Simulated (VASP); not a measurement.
# CdMo2O8 (a cell with a defect) in VASP: notebook, part 2 of 2

VASP 6.6.1. Earlier steps stand in the parts before.

## 3. Single point, PBE

The input, INCAR:

```
SYSTEM = CdMo2O8
PREC = Accurate
ENCUT = 520
EDIFF = 1E-6
ISMEAR = -1
SIGMA = 0.1
LREAL = .FALSE.
LASPH = .TRUE.
NELM = 100
ALGO = Fast
ISIF = 2
LWAVE = .FALSE.
LCHARG = .TRUE.
GGA = PE
LELF = .TRUE.
LVHAR = .TRUE.
NBANDS = 55
```

The input, KPOINTS:

```
regular mesh
0
G
  3 3 3
  0 0 0
```

The input, POSCAR:

```
CdMo2O8
1.0
    0.0000000000      5.1809030000      0.0000002300
    5.1809030000      0.0000000000      0.0000002300
    2.5904517500      2.5904517500     -5.6067997700
O Cd Mo
8 1 2
Direct
    0.1883461938      0.2894017433      0.8124979127
    0.1161611947      0.2246521277      0.2674638189
    0.9244093897      0.7908234106      0.8588292060
    0.6126753564      0.5089828148      0.2970780706
    0.5631624370      0.9768742938      0.6715890541
    0.6464045035      0.0333467026      0.2207796260
    0.8117521070      0.4524556678      0.6530513735
    0.1493825184      0.7395890905      0.1949979042
    0.4299934012      0.5412226598     -0.0971846328
   -0.0390729650     -0.0410000422      0.0336502086
    0.7948567255      0.2998136799      0.4604183059
```

Potentials or basis: VASP PAW PBE potentials, release 64 (O, Cd, Mo_sv).

Started as:

```console
$ cat potpaw_PBE.64/O/POTCAR potpaw_PBE.64/Cd/POTCAR potpaw_PBE.64/Mo_sv/POTCAR > POTCAR
$ mpirun -np 1 vasp_std > vasp.out
```

Run time: 1.9 min. Hardware: 1 thread of Intel Xeon Platinum 8488C (Sapphire Rapids), shared host; peak memory 0.32 GiB.

It converged, with:

```
Free energy            : -76.6120 eV
Pressure               : 6.1 GPa
Largest force          : 1.040 eV/Å
Band gap on the k mesh : none (metal or under the smearing width)
```

Forces on the atoms (eV/Å):
```
O    0.148  0.102  0.068
O   -0.122  0.017 -0.015
O    0.059 -0.239  0.115
O    0.085 -0.117  0.104
O   -0.059 -0.300  0.235
O    0.126 -0.127  0.149
O   -0.105  0.115 -0.024
O   -0.091  0.014  0.064
Cd  -0.039  0.617 -0.835
Mo   0.060 -0.002  0.143
Mo  -0.063 -0.081 -0.003
```

Stress tensor (GPa, compression positive):
```
 7.69 -0.33  1.60
-0.33  5.29 -0.43
 1.60 -0.43  5.36
```

Levels at points of the mesh, in eV from the Fermi level:
```
           k point  band 43  band 44  band 45  band 46  band 47  band 48
(0.00, 0.00, 0.00)    -0.07     0.08     0.38     3.53     3.79     3.95
```

Caveat: the k mesh is coarse (spacing up to 0.45 Å⁻¹), so the values aren't converged.

## 4. Single point, PBE

The input, INCAR:

```
  ALGO = Fast
  EDIFF = 1E-6
  ENCUT = 520
  GGA = PE
  ISIF = 2
  ISMEAR = -1
  LASPH = T
  LCHARG = F
  LREAL = F
  LWAVE = F
  NBANDS = 55
  NELM = 80
  PREC = Accurate
  SIGMA = 0.1
```

The input, KPOINTS:

```
k-points
0
Gamma
  3 3 3
```

The input, POSCAR:

```
CdMo2O8
1.0
    0.0000000000      5.1809030000      0.0000002300
    5.1809030000      0.0000000000      0.0000002300
    2.5904517500      2.5904517500     -5.6067997700
O Cd Mo
8 1 2
Direct
    0.1557845824      0.2624443673      0.8009291005
    0.1184555406      0.2455198767      0.2499233326
    0.9545167540      0.7647096875      0.8589904389
    0.6109151458      0.5013012426      0.2952608125
    0.5964028392      0.9879417273      0.6989609983
    0.6334705388      0.0053155627      0.2497203760
    0.7974885893      0.4857452504      0.6410395310
    0.1408498442      0.7491816350      0.2049324484
    0.3759345060      0.6252947044     -0.2500734514
   -0.0564943031     -0.0605217863      0.0501999331
    0.8084506233      0.3110983278      0.4497639225
```

Potentials or basis: VASP PAW PBE potentials, release 64 (O, Cd, Mo_sv).

Started as:

```console
$ cat potpaw_PBE.64/O/POTCAR potpaw_PBE.64/Cd/POTCAR potpaw_PBE.64/Mo_sv/POTCAR > POTCAR
$ mpirun -np 1 vasp_std > vasp.out
```

OUTCAR:

```text
EDIFF = 1E-6
   ENCUT = 520
   GGA = PE
   ISIF = 2
   ISMEAR = -1
   LASPH = T
   LREAL = F
   NELM = 80
   PREC = Accurate

 ion  position               nearest neighbor table
   1  0.156  0.262  0.801-  10 1.79   9 2.04
   2  0.118  0.246  0.250-  11 1.78
   3  0.955  0.765  0.859-  10 1.82   9 2.24
   4  0.611  0.501  0.295-  11 1.77  10 2.40
   5  0.596  0.988  0.699-  11 1.79   9 2.04
   6  0.633  0.005  0.250-  10 1.78
   7  0.797  0.486  0.641-  11 1.82   9 2.24
[... 1026 lines left out ...]
  in kB      115.6716998     63.6136900     46.1302673      6.4328797      1.1266877     21.9773812
  external PRESSURE =      75.1385523 kB  Pullay stress =       0.0000000 kB

 VOLUME and BASIS-vectors are now :
 -----------------------------------------------------------------------------
  energy-cutoff  :      520.00
  volume of cell :      150.50
      direct lattice vectors                 reciprocal lattice vectors
     0.000000000  5.180903000  0.000000230    -0.000000004  0.193016542  0.089177436
     5.180903000  0.000000000  0.000000230     0.193016542 -0.000000004  0.089177436
     2.590451750  2.590451750 -5.606799770     0.000000008  0.000000008 -0.178354855

 POSITION                                       TOTAL-FORCE (eV/Angst)
 -----------------------------------------------------------------------------------
      3.43447      2.88187     -4.49065        -0.127579     -0.074660      0.024386
      1.91943      1.26112     -1.40127        -0.074346      0.069542      0.088911
      6.18706      7.17043     -4.81619        -0.031928     -0.090604      0.021603
      3.36205      3.92995     -1.65547         0.045282     -0.112230      0.066426
      6.92906      4.90053     -3.91893         0.128460      0.074902     -0.022216
      0.67443      3.92884     -1.40013         0.073584     -0.070218     -0.091311
      4.17718      5.79229     -3.59418         0.033351      0.088468     -0.024572
      4.41230      1.26060     -1.14901        -0.043596      0.110699     -0.064489
      5.18224      3.89033     -4.20469        -0.000522      0.001838     -0.000325
      4.99739      5.01825     -0.28146         0.010185     -0.053365      0.053378
      2.77686      5.35360     -2.52174        -0.012891      0.055626     -0.051790
 -----------------------------------------------------------------------------------
    total drift:                               -0.000242      0.000348      0.000423

  FREE ENERGIE OF THE ION-ELECTRON SYSTEM (eV)
  ---------------------------------------------------
  free  energy   TOTEN  =       -75.8547666267 eV

  energy  without entropy=      -75.5884236101  energy(sigma->0) =      -75.72159512
```

stdout:

```text
POSCAR found type information on POSCAR O CdMo
 POSCAR found :  3 types and      11 ions
 scaLAPACK will be used
 LDA part: xc-table for (Slater+PW92), standard interpolation
 POSCAR, INCAR and KPOINTS ok, starting setup
 FFT: planning ... GRIDC
 FFT: planning ... GRID_SOFT
 FFT: planning ... GRID
 WAVECAR not read
 entering main loop
```

Wall time 1.8 min (1 thread of Intel Xeon Platinum 8488C (Sapphire Rapids), shared host); peak memory 0.32 GiB.

Results:

| Property | Result |
| --- | --- |
| Free energy | -75.8548 eV |
| Pressure | 7.5 GPa |
| Largest force | 0.150 eV/Å |
| Band gap on the k mesh | none (metal or under the smearing width) |

Forces in eV/Å, atoms in the order of the input:
```
O   -0.128 -0.075  0.024
O   -0.074  0.070  0.089
O   -0.032 -0.091  0.022
O    0.045 -0.112  0.066
O    0.128  0.075 -0.022
O    0.074 -0.070 -0.091
O    0.033  0.088 -0.025
O   -0.044  0.111 -0.064
Cd  -0.001  0.002  0.000
Mo   0.010 -0.053  0.053
Mo  -0.013  0.056 -0.052
```

Stress tensor (GPa, compression positive):
```
11.57  0.64  2.20
 0.64  6.36  0.11
 2.20  0.11  4.61
```

Caveat: the k mesh is coarse (spacing up to 0.45 Å⁻¹), so the values aren't converged.
